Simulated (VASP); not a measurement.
# Cs17As6 (a cell with a defect) in VASP: electric field gradients with PBE

Aim: the electric field gradients of Cs17As6 (a cell with a defect) with PBE.

All numbers are computed with VASP 6.6.1; they aren't measurements. Logs are shortened: lines on timing, memory, paths and dates and some standing lists are left out, and cuts for length are marked.

## 1. The cell of the first run

The cell holds a defect, 23 atoms: a = 10.783 Å, b = 10.783 Å, c = 11.147 Å, α = 90.00°, β = 90.00°, γ = 120.00°.

## 2. Electric field gradients, PBE (Cs vacancy, charge -1, host positions)

The input, INCAR:

```
PREC = Accurate
ENCUT = 520
EDIFF = 1E-8
ISMEAR = -1
SIGMA = 0.01
LREAL = Auto
LASPH = True
NELM = 100
ALGO = Fast
ISIF = 2
LWAVE = False
LCHARG = False
GGA = PE
LEFG = True
NELECT = 184.0
NBANDS = 108
```

The input, KPOINTS:

```
Automatic mesh
0
Gamma
  2 2 2
```

The input, POSCAR:

```
Cs17As6
1.0
   10.7830000000      0.0000000000      0.0000000000
   -5.3915000000      9.3383519290      0.0000000000
    0.0000000000      0.0000000000     11.1470000000
Cs As
17 6
Direct
    0.6331000000      0.0000000000      0.5104300000
    0.6331000000      0.6331000000      0.0104300000
    0.0000000000      0.6331000000      0.5104300000
    0.3669000000      0.0000000000      0.0104300000
    0.3669000000      0.3669000000      0.5104300000
    0.0000000000      0.3669000000      0.0104300000
    0.7043000000      0.0000000000      0.1788700000
    0.7043000000      0.7043000000      0.6788700000
    0.0000000000      0.7043000000      0.1788700000
    0.2957000000      0.0000000000      0.6788700000
    0.2957000000      0.2957000000      0.1788700000
    0.0000000000      0.2957000000      0.6788700000
    0.0000000000      0.0000000000      0.9216000000
    0.6666666667      0.3333333333      0.2958000000
    0.3333333333      0.6666666667      0.7958000000
    0.3333333333      0.6666666667      0.2958000000
    0.6666666667      0.3333333333      0.7958000000
    0.0000000000      0.3284000000      0.3443000000
    0.6716000000      0.0000000000      0.8443000000
    0.6716000000      0.6716000000      0.3443000000
    0.0000000000      0.6716000000      0.8443000000
    0.3284000000      0.0000000000      0.3443000000
    0.3284000000      0.3284000000      0.8443000000
```

Potentials or basis: VASP PAW PBE potentials, release 64 (Cs_sv, As).

Started as:

```bash
$ cat potpaw_PBE.64/Cs_sv/POTCAR potpaw_PBE.64/As/POTCAR > POTCAR
$ mpirun -np 1 vasp_std > vasp.out
```

OUTCAR:

```text
PREC = Accurate
   ENCUT = 520
   EDIFF = 1E-8
   ISMEAR = -1
   LREAL = Auto
   LASPH = True
   NELM = 100
   ISIF = 2
   GGA = PE
   NELECT = 184.0

 ion  position               nearest neighbor table
   1  0.633  0.000  0.510-
   2  0.633  0.633  0.010-
   3  0.000  0.633  0.510-
   4  0.367  0.000  0.010-
   5  0.367  0.367  0.510-
   6  0.000  0.367  0.010-
[... 15 lines left out ...]
  22  0.328  0.000  0.344-
  23  0.328  0.328  0.844-

  LATTYP: Found a hexagonal cell.
 ALAT       =    10.7830000000
 C/A-ratio  =     1.0337568395

  Lattice vectors:

 A1 = (  10.7830000000,   0.0000000000,   0.0000000000)
 A2 = (  -5.3915000000,   9.3383519290,   0.0000000000)
 A3 = (   0.0000000000,   0.0000000000,  11.1470000000)

Analysis of symmetry for initial positions (statically):
=====================================================================
 Subroutine PRICEL returns:
 Original cell was already a primitive cell.

 Routine SETGRP: Setting up the symmetry group for a
 hexagonal supercell.

 Subroutine GETGRP returns: Found  6 space group operations
 (whereof  6 operations were pure point group operations)
 out of a pool of 24 trial point group operations.

The static configuration has the point symmetry C_3v.

Analysis of symmetry for dynamics (positions and initial velocities):
=====================================================================
 Subroutine PRICEL returns:
 Original cell was already a primitive cell.

 Routine SETGRP: Setting up the symmetry group for a
 hexagonal supercell.

 Subroutine GETGRP returns: Found  6 space group operations
 (whereof  6 operations were pure point group operations)
 out of a pool of 24 trial point group operations.

The dynamic configuration has the point symmetry C_3v.

 Subroutine INISYM returns: Found  6 space group operations
 (whereof  6 operations are pure point group operations),
 and found     1 'primitive' translations

[... 178 lines left out ...]
      6     -20.9352      2.00000
[... 417 lines left out ...]
    103       4.0509      0.00000
    104       4.1128      0.00000
 [bands above 104 left out]

------------------------ aborting loop because EDIFF is reached ----------------------------------------

  FORCE on cell =-STRESS in cart. coord.  units (eV):
  Direction    XX          YY          ZZ          XY          YZ          ZX
  --------------------------------------------------------------------------------------
  -------------------------------------------------------------------------------------
  Total        8.2078088      8.2078088      7.9350395      0.0000000      0.0000000      0.0000000
  in kB       11.7157466     11.7157466     11.3263983      0.0000000      0.0000000      0.0000000
  external PRESSURE =      11.5859638 kB  Pullay stress =       0.0000000 kB

 VOLUME and BASIS-vectors are now :
 -----------------------------------------------------------------------------
  energy-cutoff  :      520.00
  volume of cell :     1122.45
      direct lattice vectors                 reciprocal lattice vectors
    10.783000000  0.000000000  0.000000000     0.092738570  0.053542638  0.000000000
    -5.391500000  9.338351929  0.000000000     0.000000000  0.107085277  0.000000000
     0.000000000  0.000000000 11.147000000     0.000000000  0.000000000  0.089710236

 POSITION                                       TOTAL-FORCE (eV/Angst)
 -----------------------------------------------------------------------------------
      6.82672      0.00000      5.68976         0.235389      0.000000     -0.052821
      3.41336      5.91211      0.11626        -0.018073     -0.031303      0.076555
     -3.41336      5.91211      5.68976        -0.117695      0.203853     -0.052821
      3.95628      0.00000      0.11626         0.036146      0.000000      0.076555
      1.97814      3.42624      5.68976        -0.117695     -0.203853     -0.052821
     -1.97814      3.42624      0.11626        -0.018073      0.031303      0.076555
[... 15 lines left out ...]
      3.54114      0.00000      3.83791         0.196863      0.000000     -0.019727
      1.77057      3.06671      9.41141         0.012842      0.022243      0.056312
 -----------------------------------------------------------------------------------
    total drift:                               -0.000000     -0.000001     -0.006974

  FREE ENERGIE OF THE ION-ELECTRON SYSTEM (eV)
  ---------------------------------------------------
  free  energy   TOTEN  =       -45.6017960128 eV

  energy  without entropy=      -45.5968263704  energy(sigma->0) =      -45.59931119

 Electric field gradients (V/A^2)
---------------------------------------------------------------------
 ion       V_xx      V_yy      V_zz      V_xy      V_xz      V_yz
---------------------------------------------------------------------
   1     -21.444    60.686   -39.242     0.000   -33.256     0.000
   2      36.615    16.349   -52.964   -17.551   -17.710   -30.674
   3      40.153    -0.911   -39.242    35.563    16.628   -28.801
   4       6.215    46.749   -52.964     0.000    35.419    -0.000
   5      40.153    -0.911   -39.242   -35.563    16.628    28.801
   6      36.615    16.349   -52.964    17.552   -17.710    30.674
[... 15 lines left out ...]
  22       3.212    -5.298     2.086    -0.000    -0.119     0.000
  23       2.019    -6.111     4.092    -7.041     2.192     3.797
---------------------------------------------------------------------

 Electric field gradients after diagonalization (V/A^2)
 (convention: |V_zz| > |V_xx| > |V_yy|)
----------------------------------------------------------------------
 ion       V_xx      V_yy      V_zz     asymmetry (V_yy - V_xx)/ V_zz
----------------------------------------------------------------------
   1      60.686     4.083   -64.769       0.874
   2      46.749    22.778   -69.527       0.345
   3      60.686     4.083   -64.769       0.874
   4      46.749    22.778   -69.527       0.345
   5      60.685     4.084   -64.769       0.874
   6      46.749    22.778   -69.527       0.345
[... 15 lines left out ...]
  22       3.225     2.073    -5.298       0.217
  23       6.084     5.332   -11.416       0.066
----------------------------------------------------------------------

           NMR quadrupolar parameters

 Cq : quadrupolar parameter    Cq=e*Q*V_zz/h
 eta: asymmetry parameters     (V_yy - V_xx)/ V_zz
 Q  : nuclear electric quadrupole moment in mb (millibarn)
----------------------------------------------------------------------
 ion       Cq(MHz)       eta       Q (mb)
----------------------------------------------------------------------
   1      -0.157       0.874       1.000
   2      -0.168       0.345       1.000
   3      -0.157       0.874       1.000
   4      -0.168       0.345       1.000
   5      -0.157       0.874       1.000
   6      -0.168       0.345       1.000
[... 15 lines left out ...]
  22      -0.013       0.217       1.000
  23      -0.028       0.066       1.000
----------------------------------------------------------------------
```

OSZICAR:

```text
N       E                     dE             d eps       ncg     rms          rms(c)
DAV:   1     0.139588295025E+04    0.13959E+04   -0.71537E+04   864   0.139E+03
DAV:   2     0.112502602203E+03   -0.12834E+04   -0.12616E+04  1160   0.236E+02
DAV:   3    -0.564327060867E+02   -0.16894E+03   -0.16853E+03   992   0.916E+01
[... 21 lines left out ...]
RMM:  25    -0.456017959216E+02    0.19114E-06   -0.34394E-07   969   0.104E-03    0.930E-04
RMM:  26    -0.456017959211E+02    0.45839E-09   -0.14574E-07   779   0.469E-04    0.482E-04
RMM:  27    -0.456017959725E+02   -0.51408E-07   -0.67439E-08   771   0.257E-04    0.121E-04
RMM:  28    -0.456017960134E+02   -0.40822E-07   -0.34831E-08   744   0.199E-04    0.165E-04
RMM:  29    -0.456017960128E+02    0.59299E-09   -0.21202E-09   365   0.893E-05
   1 F= -.45601796E+02 E0= -.45599311E+02  d E =-.496964E-02
```

stdout:

```text
POSCAR found type information on POSCAR CsAs
 POSCAR found :  2 types and      23 ions
 scaLAPACK will be used
 LDA part: xc-table for (Slater+PW92), standard interpolation
 POSCAR, INCAR and KPOINTS ok, starting setup
 FFT: planning ... GRIDC
 FFT: planning ... GRID_SOFT
 FFT: planning ... GRID
 WAVECAR not read
 entering main loop
 the old and the new charge density differ
 old charge density:   183.00000 new  184.00000
    0.106E+01
WARNING in EDDRMM: call to ZHEGV failed, returncode =   8  4     95
ion   1

ion   2
     0.0000593     0.0678495     0.1329924     0.1911608     0.0767832    -0.0391729
     0.0000817     0.0678495     0.1329924     0.1911608     0.0767832    -0.0391729
     0.0001125     0.0678495     0.1329924     0.1911608     0.0767832    -0.0391729
     0.0001549     0.0678495     0.1329924     0.1911608     0.0767832    -0.0391729

     0.0000593    16.0389129    28.0004266    41.9051769    16.1660538    -9.2600707
     0.0000817    16.0370353    27.9969603    41.9001071    16.1640526    -9.2589866
     0.0001125    16.0340958    27.9915296    41.8921666    16.1609172    -9.2572895
     0.0001549    16.0295146    27.9830594    41.8797859    16.1560269    -9.2546446
[... 118 lines left out ...]
ion  21
     0.0000490    -0.1307668     0.0734632    -0.0718535    -0.0424140    -0.0754982
     0.0000675    -0.1307668     0.0734632    -0.0718535    -0.0424140    -0.0754982
     0.0000929    -0.1307668     0.0734632    -0.0718535    -0.0424140    -0.0754982
     0.0001280    -0.1307668     0.0734632    -0.0718535    -0.0424140    -0.0754982

     0.0000490    -6.4724502     3.4910625    -3.2652127    -2.0155659    -3.7368708
     0.0000675    -6.4723118     3.4909877    -3.2651417    -2.015
```

Run time: 21 min. Hardware: 1 thread of Intel Xeon Platinum 8259CL at 2.50GHz (Skylake/Cascade Lake), shared host; peak memory 1.2 GiB.

Results:

```
Free energy            : -45.6018 eV
Largest force          : 0.307 eV/Å
Band gap on the k mesh : 0.02 eV, indirect (least direct gap 0.11 eV)
```

Forces in eV/Å, atoms in the order of the input:
```
Cs   0.235  0.000 -0.053
Cs  -0.018 -0.031  0.077
Cs  -0.118  0.204 -0.053
Cs   0.036  0.000  0.077
Cs  -0.118 -0.204 -0.053
Cs  -0.018  0.031  0.077
Cs   0.255  0.000  0.171
Cs   0.101  0.175 -0.223
Cs  -0.127  0.220  0.171
Cs  -0.202  0.000 -0.223
Cs  -0.127 -0.220  0.171
Cs   0.101 -0.175 -0.223
Cs   0.000  0.000 -0.017
Cs   0.000  0.000  0.004
Cs   0.000  0.000 -0.008
Cs   0.000  0.000  0.004
Cs   0.000  0.000 -0.008
As  -0.098  0.170 -0.020
As  -0.026  0.000  0.056
As  -0.098 -0.170 -0.020
As   0.013 -0.022  0.056
As   0.197  0.000 -0.020
As   0.013  0.022  0.056
```

Levels at points of the mesh, in eV from the valence-band top:
| k point | band 90 | band 91 | band 92 | band 93 | band 94 | band 95 |
| --- | --- | --- | --- | --- | --- | --- |
| (0.00, 0.00, 0.00) | -0.19 | -0.09 | -0.09 | 0.02 | 0.72 | 1.12 |
| (0.50, 0.00, 0.00) | -0.13 | -0.05 | 0.00 | 0.77 | 0.85 | 1.38 |
| (0.00, 0.00, 0.50) | -0.15 | -0.05 | -0.05 | 0.76 | 0.81 | 1.10 |
| (0.50, 0.00, 0.50) | -0.26 | -0.10 | -0.07 | 1.08 | 1.08 | 1.13 |

Electric field gradients, principal values (V/Å²):
| atom | Vxx | Vyy | Vzz |
| --- | --- | --- | --- |
| 1 Cs | 4.083 | 60.686 | -64.769 |
| 2 Cs | 22.778 | 46.749 | -69.527 |
| 3 Cs | 4.083 | 60.686 | -64.769 |
| 4 Cs | 22.778 | 46.749 | -69.527 |
| 5 Cs | 4.084 | 60.685 | -64.769 |
| 6 Cs | 22.778 | 46.749 | -69.527 |
| 7 Cs | 8.547 | 76.486 | -85.033 |
| 8 Cs | 1.624 | 63.951 | -65.575 |
| 9 Cs | 8.547 | 76.486 | -85.033 |
| 10 Cs | 1.624 | 63.951 | -65.575 |
| 11 Cs | 8.546 | 76.487 | -85.033 |
| 12 Cs | 1.624 | 63.951 | -65.575 |
| 13 Cs | -61.455 | -61.457 | 122.912 |
| 14 Cs | -70.846 | -70.846 | 141.693 |
| 15 Cs | -66.534 | -66.534 | 133.067 |
| 16 Cs | -70.846 | -70.846 | 141.693 |
| 17 Cs | -66.534 | -66.534 | 133.067 |
| 18 As | 2.073 | 3.225 | -5.298 |
| 19 As | 5.332 | 6.084 | -11.416 |
| 20 As | 2.073 | 3.225 | -5.298 |
| 21 As | 5.332 | 6.084 | -11.416 |
| 22 As | 2.073 | 3.225 | -5.298 |
| 23 As | 5.332 | 6.084 | -11.416 |

Caveat: the cell carries a net charge on a neutralising background, which shifts energy and pressure; the cell is charged against a uniform background, so pressure and absolute levels hang on convention; spin-orbit coupling is left out, which moves the levels of the heavy elements.
